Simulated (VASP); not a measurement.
# Gap, carriers and strain in Be2C, part 3 of 7

Aim: the gap of Be2C, the masses at its band edges and their response to strain. The start is a cell from a database of measured crystal structures.

VASP 6.6.1, plane waves and PAW; the level of theory is named at each step.

So far, least gap on mesh and path (eV): step 3 (bands on a dense mesh) 1.18.

The database entry behind the starting cell differs from later determinations by our own check (0.1 to 0.3 % short, probably kX units), so it need not match the best structure at ambient conditions.

## (5) Dielectric tensor, Born charges and zone-centre modes (continued)

Level of this step: LDA; plane waves and PAW (Be, C) (VASP).

Parts of OUTCAR (step 5):

```text
   k-points           NKPTS =    145   k-points in BZ     NKDIM =    145   number of bands    NBANDS=     10

   NELECT =       8.0000    total number of electrons

  Total       -1.0230095     -1.0230095     -1.0230095      0.0000000      0.0000000     -0.0000000
  in kB      -80.7581887    -80.7581887    -80.7581887      0.0000000      0.0000000     -0.0000000
  external PRESSURE =     -80.7581887 kB  Pullay stress =       0.0000000 kB

 POSITION                                       TOTAL-FORCE (eV/Angst)
 -----------------------------------------------------------------------------------
      1.08250      1.08250      1.08250         0.000000      0.000000      0.000000
      3.24750      3.24750      3.24750        -0.000000     -0.000000     -0.000000
      0.00000      0.00000      0.00000         0.000000      0.000000      0.000000
 -----------------------------------------------------------------------------------
    total drift:                               -0.000000     -0.000000      0.000000

 MACROSCOPIC STATIC DIELECTRIC TENSOR (including local field effects in DFT)
 ------------------------------------------------------
           6.945873    -0.000000    -0.000000
           0.000000     6.945873     0.000000
          -0.000000     0.000000     6.945873
 ------------------------------------------------------

 PIEZOELECTRIC TENSOR (including local field effects)  for field in x, y, z        (C/m^2)
          XX          YY          ZZ          XY          YZ          ZX
  --------------------------------------------------------------------------------
  x     0.00000     0.00000     0.00000     0.00000     0.00000     0.00000
  y     0.00000     0.00000     0.00000     0.00000     0.00000     0.00000
  z     0.00000     0.00000     0.00000     0.00000     0.00000     0.00000

 BORN EFFECTIVE CHARGES (including local field effects) (in |e|, cummulative output)
 ---------------------------------------------------------------------------------
 ion    1
    1     1.53963     0.00000     0.00000
    2    -0.00000     1.53963     0.00000
    3    -0.00000     0.00000     1.53963
 ion    2
    1     1.53963     0.00000     0.00000
    2    -0.00000     1.53963    -0.00000
    3     0.00000     0.00000     1.53963
 ion    3
    1    -3.07927     0.00000    -0.00000
    2     0.00000    -3.07927    -0.00000
    3     0.00000     0.00000    -3.07927

 Eigenvectors and eigenvalues of the dynamical matrix
 ----------------------------------------------------

   1 f  =   20.558965 THz   129.175789 2PiTHz  685.773269 cm-1    85.025011 meV
             X         Y         Z           dx          dy          dz
      1.082500  1.082500  1.082500     0.707107    0.000000   -0.000000
      3.247500  3.247500  3.247500    -0.707107   -0.000000    0.000000
      0.000000  0.000000  0.000000    -0.000000   -0.000000    0.000000

   2 f  =   20.558965 THz   129.175789 2PiTHz  685.773269 cm-1    85.025011 meV
             X         Y         Z           dx          dy          dz
      1.082500  1.082500  1.082500     0.000000   -0.707107    0.000000
      3.247500  3.247500  3.247500    -0.000000    0.707107   -0.000000
      0.000000  0.000000  0.000000    -0.000000    0.000000    0.000000

   3 f  =   20.558965 THz   129.175789 2PiTHz  685.773269 cm-1    85.025011 meV
             X         Y         Z           dx          dy          dz
      1.082500  1.082500  1.082500     0.000000   -0.000000   -0.707107
      3.247500  3.247500  3.247500     0.000000    0.000000    0.707107
      0.000000  0.000000  0.000000    -0.000000    0.000000   -0.000000

   4 f  =   18.660020 THz   117.244363 2PiTHz  622.431267 cm-1    77.171607 meV
             X         Y         Z           dx          dy          dz
      1.082500  1.082500  1.082500     0.425694    0.136846    0.006634
      3.247500  3.247500  3.247500     0.425694    0.136846    0.006634
      0.000000  0.000000  0.000000    -0.737366   -0.237037   -0.011492

   5 f  =   18.660020 THz   117.244363 2PiTHz  622.431267 cm-1    77.171607 meV
             X         Y         Z           dx          dy          dz
      1.082500  1.082500  1.082500    -0.001081    0.025009   -0.446497
      3.247500  3.247500  3.247500    -0.001081    0.025009   -0.446497
      0.000000  0.000000  0.000000     0.001873   -0.043320    0.773400

   6 f  =   18.660020 THz   117.244363 2PiTHz  622.431267 cm-1    77.171607 meV
             X         Y         Z           dx          dy          dz
      1.082500  1.082500  1.082500     0.137002   -0.425011   -0.024138
      3.247500  3.247500  3.247500     0.137002   -0.425011   -0.024138
      0.000000  0.000000  0.000000    -0.237308    0.736182    0.041810

   7 f/i=    0.001882 THz     0.011827 2PiTHz    0.062788 cm-1     0.007785 meV
             X         Y         Z           dx          dy          dz
      1.082500  1.082500  1.082500    -0.546461   -0.036950   -0.005359
      3.247500  3.247500  3.247500    -0.546461   -0.036950   -0.005359
      0.000000  0.000000  0.000000    -0.630963   -0.042663   -0.006188

   8 f/i=    0.001882 THz     0.011827 2PiTHz    0.062788 cm-1     0.007785 meV
             X         Y         Z           dx          dy          dz
      1.082500  1.082500  1.082500     0.006722   -0.020027   -0.547328
      3.247500  3.247500  3.247500     0.006722   -0.020027   -0.547328
      0.000000  0.000000  0.000000     0.007761   -0.023124   -0.631963

   9 f/i=    0.001882 THz     0.011827 2PiTHz    0.062788 cm-1     0.007785 meV
             X         Y         Z           dx          dy          dz
      1.082500  1.082500  1.082500     0.036726   -0.546120    0.020434
      3.247500  3.247500  3.247500     0.036726   -0.546120    0.020434
      0.000000  0.000000  0.000000     0.042405   -0.630569    0.023593

 MACROSCOPIC STATIC DIELECTRIC TENSOR IONIC CONTRIBUTION
 ------------------------------------------------------
           8.232351    -0.000000     0.000000
          -0.000000     8.232351    -0.000000
           0.000000    -0.000000     8.232351
 ------------------------------------------------------

 ELASTIC MODULI CONTR FROM IONIC RELAXATION (kBar)
 Direction    XX          YY          ZZ          XY          YZ          ZX
 --------------------------------------------------------------------------------
 XX          -0.0000     -0.0000     -0.0000      0.0000      0.0000      0.0000
 YY          -0.0000     -0.0000     -0.0000      0.0000      0.0000      0.0000
 ZZ          -0.0000     -0.0000     -0.0000      0.0000      0.0000      0.0000
 XY           0.0000      0.0000      0.0000    -56.8332      0.0000     -0.0000
 YZ           0.0000      0.0000      0.0000      0.0000    -56.8332      0.0000
 ZX           0.0000      0.0000      0.0000     -0.0000      0.0000    -56.8332
 --------------------------------------------------------------------------------

 PIEZOELECTRIC TENSOR IONIC CONTR  for field in x, y, z        (C/m^2)
          XX          YY          ZZ          XY          YZ          ZX
  --------------------------------------------------------------------------------
  x    -0.00000    -0.00000    -0.00000    -0.00000     0.00000    -0.00000
  y    -0.00000    -0.00000    -0.00000     0.00000     0.00000     0.00000
  z    -0.00000    -0.00000    -0.00000     0.00000    -0.00000    -0.00000

[... 8 parts as in an earlier step ...]

[... 2 further parts left out ...]
```

Energies printed during the response cycles are not total energies of the cell.

This step gave:

* irreducible k-points: 145
* pressure of the cell: -8.076 GPa
* largest force of the cell: 0 eV/Å
* Fermi energy: 7.696 eV
* gap on the k-mesh: 1.176 eV

Electronic dielectric tensor with local fields:

```
6.95 0.00 0.00
0.00 6.95 0.00
0.00 0.00 6.95
```

Ionic part of the static dielectric tensor:

```
8.23 0.00 0.00
0.00 8.23 0.00
0.00 0.00 8.23
```

Born effective charge (e), principal values of the symmetric part by kind of site:

```
atom  atoms with these values    low  middle   high   mean
 Be1                        2   1.54    1.54   1.54   1.54
  C3                        1  -3.08   -3.08  -3.08  -3.08
```

In full for C3:

```
-3.08  0.00  0.00
 0.00 -3.08  0.00
 0.00  0.00 -3.08
```

Lines of the infrared spectrum (strongest = 100):

```
position (cm⁻¹)  lines merged  squared mode dipole, relative
            622             3                            100
            686             3                            0.0
```

Transverse limit, no LO-TO splitting. Modes at Γ, with each element's share of the kinetic energy:

```
mode  frequency (cm⁻¹)  symmetry      IR  Be %  C %
   1              -0.1  acoustic  8.5e-9    60   40
   2              -0.1  acoustic  8.4e-9    60   40
   3              -0.1  acoustic  8.6e-9    60   40
   4             622.4       T1u     1.3    40   60
   5             622.4       T1u     1.3    40   60
   6             622.4       T1u     1.3    40   60
   7             685.8       T2g       0   100    0
   8             685.8       T2g       0   100    0
   9             685.8       T2g       0   100    0
```

Displacements in mode 5 (622.4 cm⁻¹), the largest set to 1:
```
Be1  0.00  0.04 -0.67
Be2  0.00  0.04 -0.67
C3   0.00 -0.06  1.00
```

Displacements in mode 7 (685.8 cm⁻¹), the largest set to 1:
```
Be1  0.00  0.00 -1.00
Be2  0.00  0.00  1.00
C3   0.00  0.00  0.00
```

## (6) Bands on the mesh of the strain series

The unstrained gap is taken on the mesh of the strained cells, so that mesh errors cancel.

Contents of INCAR:

```
SYSTEM = Be2C
PREC = Accurate
ENCUT = 520
EDIFF = 1E-06
NELM = 100
ISMEAR = 0
SIGMA = 0.02
LREAL = .FALSE.
ALGO = Normal
GGA = CA
NBANDS = 17
LORBIT = 11
LWAVE = .FALSE.
LCHARG = .FALSE.
KPAR = 4
ISIF = 2
```

Contents of POSCAR:

```
Be2C
1.0
    0.0000000000      2.1650000000      2.1650000000
    2.1650000000      0.0000000000      2.1650000000
    2.1650000000      2.1650000000      0.0000000000
Be C
2 1
Direct
    0.2500000000      0.2500000000      0.2500000000
    0.7500000000      0.7500000000      0.7500000000
    0.0000000000      0.0000000000      0.0000000000
```

Contents of KPOINTS:

```
Automatic mesh
0
Gamma
12 12 12
0 0 0
```

Contents of KPOINTS_OPT:

```
Line mode
16
Line-mode
Reciprocal
  0.00000000   0.00000000   0.00000000 GAMMA
  0.50000000   0.00000000   0.50000000 X

  0.50000000   0.00000000   0.50000000 X
  0.50000000   0.25000000   0.75000000 W

  0.50000000   0.25000000   0.75000000 W
  0.37500000   0.37500000   0.75000000 K

  0.37500000   0.37500000   0.75000000 K
  0.00000000   0.00000000   0.00000000 GAMMA

  0.00000000   0.00000000   0.00000000 GAMMA
  0.50000000   0.50000000   0.50000000 L

  0.50000000   0.50000000   0.50000000 L
  0.62500000   0.25000000   0.62500000 U

  0.62500000   0.25000000   0.62500000 U
  0.50000000   0.25000000   0.75000000 W

  0.50000000   0.25000000   0.75000000 W
  0.50000000   0.50000000   0.50000000 L

  0.50000000   0.50000000   0.50000000 L
  0.37500000   0.37500000   0.75000000 K

  0.62500000   0.25000000   0.62500000 U
  0.50000000   0.00000000   0.50000000 X
```

The projector-augmented-wave data sets are Be and C (LDA family, release 64).

Command:

```
> mpirun -np 4 vasp_std
```

What it wrote:

```text
[... set-up lines as in an earlier step ...]
 entering main loop
       N       E                     dE             d eps       ncg     rms          rms(c)
DAV:   1     0.268016834194E+00    0.26802E+00   -0.36503E+03  2448   0.425E+02
DAV:   2    -0.201254892070E+02   -0.20394E+02   -0.19429E+02  3325   0.923E+01
DAV:   3    -0.205954210856E+02   -0.46993E+00   -0.46830E+00  2755   0.102E+01
DAV:   4    -0.205961167729E+02   -0.69569E-03   -0.69565E-03  3112   0.476E-01
DAV:   5    -0.205961176126E+02   -0.83971E-06   -0.83969E-06  2796   0.162E-02    0.547E+00
DAV:   6    -0.194921662353E+02    0.11040E+01   -0.27759E+00  2639   0.561E+00    0.206E+00
DAV:   7    -0.194310437457E+02    0.61122E-01   -0.16765E-01  3059   0.179E+00    0.128E+00
DAV:   8    -0.194107854847E+02    0.20258E-01   -0.11861E-02  2830   0.612E-01    0.287E-01
DAV:   9    -0.194102985446E+02    0.48694E-03   -0.75482E-04  2894   0.125E-01    0.126E-01
DAV:  10    -0.194102847418E+02    0.13803E-04   -0.10107E-04  2827   0.471E-02    0.509E-03
DAV:  11    -0.194102843606E+02    0.38123E-06   -0.15484E-06  2475   0.637E-03
   1 F= -.19410284E+02 E0= -.19410284E+02  d E =-.906527E-58
 Start KPOINTS_OPT (optional k-point list driver)
k-point batch [1-72\160]
       N       E                     dE             ncg
DAV:   1     0.227305785663E+04   -0.16087E+05     2448
DAV:   2     0.850582198199E+03   -0.14225E+04     3190
DAV:   3     0.815949257011E+03   -0.34633E+02     2931
DAV:   4     0.815904731990E+03   -0.44525E-01     3028
DAV:   5     0.815904673820E+03   -0.58171E-04     3061
DAV:   6     0.815904673697E+03   -0.12219E-06     2611
[...]
k-point batch [145-160\160]
       N       E                     dE             ncg
DAV:   1     0.213979696549E+05   -0.57289E+04      552
DAV:   2     0.210900354052E+05   -0.30793E+03      715
DAV:   3     0.210840898665E+05   -0.59455E+01      609
DAV:   4     0.210840831331E+05   -0.67335E-02      768
DAV:   5     0.210840831266E+05   -0.64772E-05      663
DAV:   6     0.210840831266E+05   -0.79563E-08      704
```

The job ended after 4.8 s (4 MPI ranks of Intel Xeon 6975P-C (Granite Rapids), shared host; peak memory 0.55 GiB; 17 s of CPU time).

OUTCAR, selected parts (step 6):

```text
   k-points           NKPTS =     72   k-points in BZ     NKDIM =     72   number of bands    NBANDS=     17

   NELECT =       8.0000    total number of electrons

 E-fermi :   7.7448

 k-point     2 :       0.0833    0.0000    0.0000
  band No.  band energies     occupation
      1      -7.2293      2.00000
      2       6.5486      2.00000
      3       7.2997      2.00000
      4       7.2997      2.00000
      5      11.8685      0.00000
      6      11.8685      0.00000
      7      12.2024      0.00000
      8      14.6203      0.00000
      9      19.7665      0.00000
    ...

  Total       -1.0240599     -1.0240599     -1.0240599     -0.0000000      0.0000000      0.0000000
  in kB      -80.8411051    -80.8411051    -80.8411051     -0.0000000      0.0000000      0.0000000
  external PRESSURE =     -80.8411051 kB  Pullay stress =       0.0000000 kB

 POSITION                                       TOTAL-FORCE (eV/Angst)
 -----------------------------------------------------------------------------------
      1.08250      1.08250      1.08250        -0.000000     -0.000000      0.000000
      3.24750      3.24750      3.24750        -0.000000      0.000000     -0.000000
      0.00000      0.00000      0.00000         0.000000     -0.000000      0.000000
 -----------------------------------------------------------------------------------
    total drift:                               -0.000000     -0.000000      0.000000

  FREE ENERGIE OF THE ION-ELECTRON SYSTEM (eV)
  ---------------------------------------------------
  free  energy   TOTEN  =       -19.4102843606 eV

  energy  without entropy=      -19.4102843606  energy(sigma->0) =      -19.41028436

[... 10 parts as in an earlier step ...]

[... 6 further parts left out ...]
```

Numbers from this step:

```
SCF cycles           : 11
bands                : 17
irreducible k-points : 72
Fermi energy         : 7.745 eV
pressure             : -8.084 GPa
```

Electronic bands along the path, in eV, zero at the valence-band top; v1 is the highest filled band, c1 the lowest empty one:

```
          point     v3     v2     v1    c1    c2     c3     c4
              Γ   0.00   0.00   0.00  4.02  4.02   4.02   6.86
0.47 of the way  -2.91  -2.91  -2.78  4.50  4.78   7.98   7.98
              X  -6.69  -4.74  -4.74  1.18  5.80  13.08  13.08
0.47 of the way  -6.50  -5.51  -5.07  2.75  6.70  11.31  13.26
              W  -6.28  -5.86  -5.86  5.67  8.11   9.50   9.50
0.47 of the way  -6.64  -6.12  -4.83  4.48  8.47   9.34  11.00
              K  -6.84  -6.23  -4.00  3.31  8.29  11.46  11.46
0.47 of the way  -5.36  -3.85  -1.29  5.74  6.43   7.85   8.49
              Γ   0.00   0.00   0.00  4.02  4.02   4.02   6.86
0.47 of the way  -4.41  -1.09  -1.09  5.35  5.35   6.10   8.39
              L  -8.68  -1.84  -1.84  4.92  4.92   7.12   9.71
0.47 of the way  -8.24  -3.64  -2.75  4.54  6.92   8.54  10.49
              U  -6.84  -6.23  -4.00  3.31  8.29  11.46  11.46
0.47 of the way  -6.69  -6.15  -4.66  4.24  8.43   9.58  11.20
              W  -6.28  -5.86  -5.86  5.67  8.11   9.50   9.50
0.47 of the way  -7.92  -4.29  -3.57  5.16  6.69  10.06  10.49
              L  -8.68  -1.84  -1.84  4.92  4.92   7.12   9.71
0.47 of the way  -8.24  -3.64  -2.75  4.54  6.92   8.54  10.49
              K  -6.84  -6.23  -4.00  3.31  8.29  11.46  11.46
      jump to U  -6.84  -6.23  -4.00  3.31  8.29  11.46  11.46
0.53 of the way  -6.59  -5.47  -4.58  1.94  6.29  12.65  12.67
              X  -6.69  -4.74  -4.74  1.18  5.80  13.08  13.08
```

Of the projections kept (Be, C), the largest for each band there; the rest of the weight can lie on other orbitals:

```
point       v3       v2       v1       c1       c2       c3       c4
    Γ   C 0.88   C 0.88   C 0.88  Be 1.00  Be 1.00  Be 1.00   C 0.75
    X  Be 0.63  Be 0.58  Be 0.58  Be 0.52  Be 1.00   C 0.59   C 0.59
    W  Be 0.68  Be 0.61  Be 0.61   C 0.95  Be 0.68  Be 0.94  Be 0.94
    K  Be 0.67  Be 0.62  Be 0.55  Be 0.59  Be 0.87  Be 0.50   C 0.56
    Γ   C 0.88   C 0.88   C 0.88  Be 1.00  Be 1.00  Be 1.00   C 0.75
    L  Be 0.70   C 0.62   C 0.62  Be 1.00  Be 1.00  Be 0.65   C 0.73
```

The electronic bands as a text plot (rows in eV, shown from -8.0 to 6.5 only):

```
    6.2 |         ++         + +      +              ++   +    +
    5.6 |  +   +++    +      +++     ++    +      +++  + +      +
    5.0 | + +++      +     ++  ++   ++ +++++     +   ++++++
    4.4 |++++          +        ++ +        +              +
    3.8 |+   +      +   +++      ++          ++ +           +
    3.2 |     +                                +             +
    2.6 |          +                                          +
    2.0 |      +                                               +
    1.4 |       +++                                             +
    0.8 |
    0.2 |*                      ***
   -0.4 |**                   ** * **
   -1.0 | **                 *  *    **
   -1.6 |  *                    *      ****             *
   -2.3 |   *              **  *    *      *           * **
   -2.9 |                     **            *         *   **
   -3.5 |    **          **          *      **       *      *
   -4.1 |     **        *    **               **    **     * **
   -4.7 |       ***    *    *                *  *              **
   -5.3 |      *   **      * *        *          * **       *  *
   -5.9 |           **** **                   * ***          *
   -6.5 |       *********   *          *       ****           ***
   -7.1 |               ****                  **   *         *
   -7.7 |                               *    *      *       *
         Γ       X    W  K        Γ      L     U  W     L   K|U X
```

The path shows an indirect gap of 1.18 eV (valence top at Γ, conduction bottom at X). The least direct gap is 4.02 eV.

(Continued in part 4 of 7.)

[Lines on the potential files, build, host, timing and source positions are cut from VASP's logs without a mark.]

[Logs are printed without paths, hosts, clocks, repeated set-up lines and the standing remarks that a program may print on its own settings, such as how far it seeks lower states.]

[Hosts, paths, dates, database ids (printed as entryN), source tags and the programs' standing remarks are cut or masked in the printed files.]

[In band tables of VASP the shares of atoms and orbitals are scaled to a sum of 1 inside the atoms' spheres.]
